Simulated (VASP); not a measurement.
# LaP12Ru4 (Im-3) in VASP: single point with PBE

Aim: the single point of LaP12Ru4 with PBE.

Everything below comes from runs of VASP 6.6.1. Logs are shortened: lines on timing, memory, paths and dates and some standing lists are left out, and cuts for length are marked.

## (1) The cell of the first run

Symmetry: Im-3, No. 204, cubic system. Conventional cell: a = 8.109 Å, b = 8.109 Å, c = 8.109 Å, α = 90.00°, β = 90.00°, γ = 90.00°. La (site symmetry m-3) has 12 P at 3.13 Å and 8 Ru at 3.51 Å within 4.1 Å. Within 3.3 Å of P (site symmetry m) lie 7 P at 2.30 to 3.28 Å and 2 Ru at 2.37 Å and 1 La at 3.13 Å. Ru (site symmetry -3) has 6 P at 2.37 Å within 3.1 Å.

## (2) Single point, PBE

INCAR reads:

```
ALGO = Fast
EDIFF = 1E-6
ENCUT = 520
GGA = PE
ISIF = 2
ISMEAR = 0
LASPH = T
LCHARG = F
LREAL = Auto
LWAVE = F
NBANDS = 78
NELM = 100
PREC = Accurate
SIGMA = 0.1
```

KPOINTS reads:

```
k-points
0
Gamma
  6 6 6
```

POSCAR reads:

```
LaP12Ru4
1.0
   -4.0545307926      4.0545307926      4.0545307926
    4.0545307926     -4.0545307926      4.0545307926
    4.0545307926      4.0545307926     -4.0545307926
La P Ru
1 12 4
Direct
    0.0000000000      0.0000000000      0.0000000000
    0.8557642043      0.6420352394      0.4977994438
    0.8557642043      0.3579647606      0.2137289649
    0.1442357957      0.6420352394      0.7862710351
    0.3579647606      0.5022005562      0.1442357957
    0.5022005562      0.1442357957      0.3579647606
    0.1442357957      0.3579647606      0.5022005562
    0.6420352394      0.7862710351      0.1442357957
    0.2137289649      0.8557642043      0.3579647606
    0.6420352394      0.4977994438      0.8557642043
    0.7862710351      0.1442357957      0.6420352394
    0.3579647606      0.2137289649      0.8557642043
    0.4977994438      0.8557642043      0.6420352394
    0.0000000000      0.0000000000      0.5000000000
    0.0000000000      0.5000000000      0.0000000000
    0.5000000000      0.0000000000      0.0000000000
    0.5000000000      0.5000000000      0.5000000000
```

Potentials or basis: VASP PAW PBE potentials, release 64 (La, P, Ru_pv).

Started as:

```console
$ cat potpaw_PBE.64/La/POTCAR potpaw_PBE.64/P/POTCAR potpaw_PBE.64/Ru_pv/POTCAR > POTCAR
$ mpirun -np 1 vasp_std > vasp.out
```

OUTCAR:

```text
EDIFF = 1E-6
   ENCUT = 520
   GGA = PE
   ISIF = 2
   ISMEAR = 0
   LASPH = T
   LREAL = Auto
   NELM = 100
   PREC = Accurate

 ion  position               nearest neighbor table
   1  0.000  0.000  0.000-   6 3.13   5 3.13   7 3.13   2 3.13  10 3.13  13 3.13   9 3.13  11 3.13
                            12 3.13   3 3.13   4 3.13   8 3.13  17 3.51  14 3.51  14 3.51  15 3.51
   2  0.856  0.642  0.498-   3 2.30   4 2.34  17 2.37  14 2.37   1 3.13
   3  0.856  0.358  0.214-   2 2.30   7 2.34  15 2.37  16 2.37   1 3.13
   4  0.144  0.642  0.786-   7 2.30   2 2.34  15 2.37  16 2.37   1 3.13
   5  0.358  0.502  0.144-   8 2.30  12 2.34  17 2.37  15 2.37   1 3.13
   6  0.502  0.144  0.358-  11 2.30   9 2.34  17 2.37  16 2.37   1 3.13
   7  0.144  0.358  0.502-   4 2.30   3 2.34  17 2.37  14 2.37   1 3.13
   8  0.642  0.786  0.144-   5 2.30  10 2.34  14 2.37  16 2.37   1 3.13
   9  0.214  0.856  0.358-  13 2.30   6 2.34  14 2.37  15 2.37   1 3.13
  10  0.642  0.498  0.856-  12 2.30   8 2.34  17 2.37  15 2.37   1 3.13
  11  0.786  0.144  0.642-   6 2.30  13 2.34  14 2.37  15 2.37   1 3.13
  12  0.358  0.214  0.856-  10 2.30   5 2.34  14 2.37  16 2.37   1 3.13
  13  0.498  0.856  0.642-   9 2.30  11 2.34  17 2.37  16 2.37   1 3.13
  14  0.000  0.000  0.500-   8 2.37   9 2.37  11 2.37  12 2.37   2 2.37   7 2.37   1 3.51   1 3.51

  15  0.000  0.500  0.000-   3 2.37   4 2.37   9 2.37  11 2.37  10 2.37   5 2.37   1 3.51   1 3.51

  16  0.500  0.000  0.000-   8 2.37  12 2.37   3 2.37   4 2.37   6 2.37  13 2.37   1 3.51   1 3.51

  17  0.500  0.500  0.500-   2 2.37   5 2.37   6 2.37   7 2.37  10 2.37  13 2.37   1 3.51   1 3.51

  LATTYP: Found a body centered cubic cell.
 ALAT       =     8.1090615852

  Lattice vectors:

 A1 = (  -4.0545307926,   4.0545307926,   4.0545307926)
 A2 = (   4.0545307926,  -4.0545307926,   4.0545307926)
 A3 = (   4.0545307926,   4.0545307926,  -4.0545307926)

Analysis of symmetry for initial positions (statically):
=====================================================================
 Subroutine PRICEL returns:
 Original cell was already a primitive cell.

 Routine SETGRP: Setting up the symmetry group for a
 body centered cubic supercell.

 Subroutine GETGRP returns: Found 24 space group operations
 (whereof 24 operations were pure point group operations)
 out of a pool of 48 trial point group operations.

The static configuration has the point symmetry T_h .

Analysis of symmetry for dynamics (positions and initial velocities):
=====================================================================
 Subroutine PRICEL returns:
 Original cell was already a primitive cell.

 Routine SETGRP: Setting up the symmetry group for a
[... 139 lines left out ...]
   PSTRESS=    0.0 pullay stress
   NELECT =     127.0000    total number of electrons
   NUPDOWN=      -1.0000    fix difference up-down
   EMIN   =  10.00;   EMAX   =-10.00  energy-range for DOS
   EFERMI =   0.00;   METHOD = LEGACY
   ISMEAR =     0;   SIGMA  =   0.10  broadening in eV -4-tet -1-fermi 0-gaus
   EFERMI_NEDOS =   21; number of points for ismear=-14 and -15
   IALGO  =     68    algorithm
   IMIX   =      4    mixing-type and parameters
     AMIX     =   0.40;   BMIX     =  1.00
     AMIX_MAG =   1.60;   BMIX_MAG =  1.00
  volume/ion in A,a.u.               =      15.68       105.84
  Fermi-wavevector in a.u.,A,eV,Ry     =   1.278543  2.416097 22.241079  1.634673
  Thomas-Fermi vector in A             =   2.411080
   LORBIT       =      0    0 simple, 1 ext, 2 COOP (PROOUT), +10 PAW based schemes
   GGA     = PE    functional components
   LHFCALC =     F    Hartree Fock is set to
   AEXX    =    0.0000 exact exchange contribution
   IVDW    =     0    specifies the selected vdW correction
   LEPSILON=     F    determine dielectric tensor
   LRPA    =     F    only Hartree local field effects (RPA)
 non-spin polarized calculation
 RMM-DIIS sequential band-by-band and
 Gauss-broadening in eV      SIGMA  =   0.10
  energy-cutoff  :      520.00
  volume of cell :      266.61
 maximum number of plane-waves:      7256
 NGX is ok and might be reduce to    54
   NGX = 27   NGY = 27   NGZ = 27

 number of electron     126.9999979 magnetization

 Free energy of the ion-electron system (eV)
  ---------------------------------------------------
  ext. energy  EPLUGINS =         0.00000000
  ---------------------------------------------------
  free energy    TOTEN  =      -118.34372200 eV

  energy without entropy =     -118.31800683  energy(sigma->0) =     -118.33086441

 E-fermi :   9.1983     XC(G=0): -11.5740

 val. band max:        9.1965088695   @ k =   0.3333   0.1667   0.1667
 cond. band min:       9.2156110179   @ k =   0.3333   0.1667   0.0000
 fundamental gap:      0.0191021484
 Fermi energy:         9.1982698090

 k-point     1 :       0.0000    0.0000    0.0000
  band No.  band energies     occupation
      1     -32.8769      2.00000
      2     -32.8769      2.00000
      3     -32.8769      2.00000
      4     -32.8723      2.00000
      5     -32.8723      2.00000
      6     -32.8723      2.00000
[... 1393 lines left out ...]
     74      11.9242      0.00000
     75      11.9249      0.00000
 [bands above 75 left out]

------------------------ aborting loop because EDIFF is reached ----------------------------------------

  FORCE on cell =-STRESS in cart. coord.  units (eV):
  Direction    XX          YY          ZZ          XY          YZ          ZX
  --------------------------------------------------------------------------------------
  -------------------------------------------------------------------------------------
  Total       -0.4844771     -0.4844771     -0.4844771      0.0000000      0.0000000      0.0000000
  in kB       -2.9114012     -2.9114012     -2.9114012      0.0000000      0.0000000      0.0000000
  external PRESSURE =      -2.9114012 kB  Pullay stress =       0.0000000 kB

 VOLUME and BASIS-vectors are now :
 -----------------------------------------------------------------------------
  energy-cutoff  :      520.00
  volume of cell :      266.61
      direct lattice vectors                 reciprocal lattice vectors
    -4.054530793  4.054530793  4.054530793     0.000000000  0.123318832  0.123318832
     4.054530793 -4.054530793  4.054530793     0.123318832  0.000000000  0.123318832
     4.054530793  4.054530793 -4.054530793     0.123318832  0.123318832  0.000000000

 POSITION                                       TOTAL-FORCE (eV/Angst)
 -----------------------------------------------------------------------------------
      0.00000      0.00000      0.00000         0.000000      0.000000      0.000000
      1.15177      2.88491      4.05453        -0.006329      0.000667      0.000000
     -1.15177      2.88491      4.05453         0.006329      0.000667     -0.000000
      5.20630      1.16962      0.00000        -0.006329     -0.000667      0.000000
      1.16962      0.00000      2.90276        -0.000667      0.000000      0.006329
      0.00000      2.90276      1.16962         0.000000      0.006329     -0.000667
[... 9 lines left out ...]
     -2.02727      2.02727      2.02727         0.000000      0.000000      0.000000
      2.02727      2.02727      2.02727         0.000000      0.000000      0.000000
 -----------------------------------------------------------------------------------
    total drift:                               -0.000000      0.000000     -0.000000

  FREE ENERGIE OF THE ION-ELECTRON SYSTEM (eV)
  ---------------------------------------------------
  free  energy   TOTEN  =      -118.3437219984 eV

  energy  without entropy=     -118.3180068296  energy(sigma->0) =     -118.33086441
```

Run time: 20 min. Hardware: 1 thread of Intel Xeon Platinum 8488C (Sapphire Rapids), shared host; peak memory 0.55 GiB.

Results:

```yaml
Free_energy: -118.3437 eV
Pressure: -0.3 GPa
Largest_force: 0.006 eV/Å
Band_gap_on_the_k_mesh: zero (an odd number of electrons rules out a gap without spin polarisation)
```

Forces on the atoms (eV/Å):
```
La   0.000  0.000  0.000
P   -0.006  0.001  0.000
P    0.006  0.001  0.000
P   -0.006 -0.001  0.000
P   -0.001  0.000  0.006
P    0.000  0.006 -0.001
P    0.006 -0.001  0.000
P   -0.001  0.000 -0.006
P    0.000  0.006  0.001
P    0.001  0.000 -0.006
P    0.000 -0.006 -0.001
P    0.001  0.000  0.006
P    0.000 -0.006  0.001
Ru   0.000  0.000  0.000
Ru   0.000  0.000  0.000
Ru   0.000  0.000  0.000
Ru   0.000  0.000  0.000
```

Levels at points of the mesh, in eV from the Fermi level:
```csv
k point,band 61,band 62,band 63,band 64,band 65,band 66
"(0.00, 0.00, 0.00)",-0.11,0.05,0.05,1.28,1.28,1.28
"(0.50, 0.00, 0.00)",-0.58,-0.57,-0.39,0.05,1.22,1.35
"(0.50, 0.50, 0.50)",-0.94,-0.92,-0.92,-0.92,1.95,1.95
```

Caveat: spin-orbit coupling is left out, which moves the levels of the heavy elements.
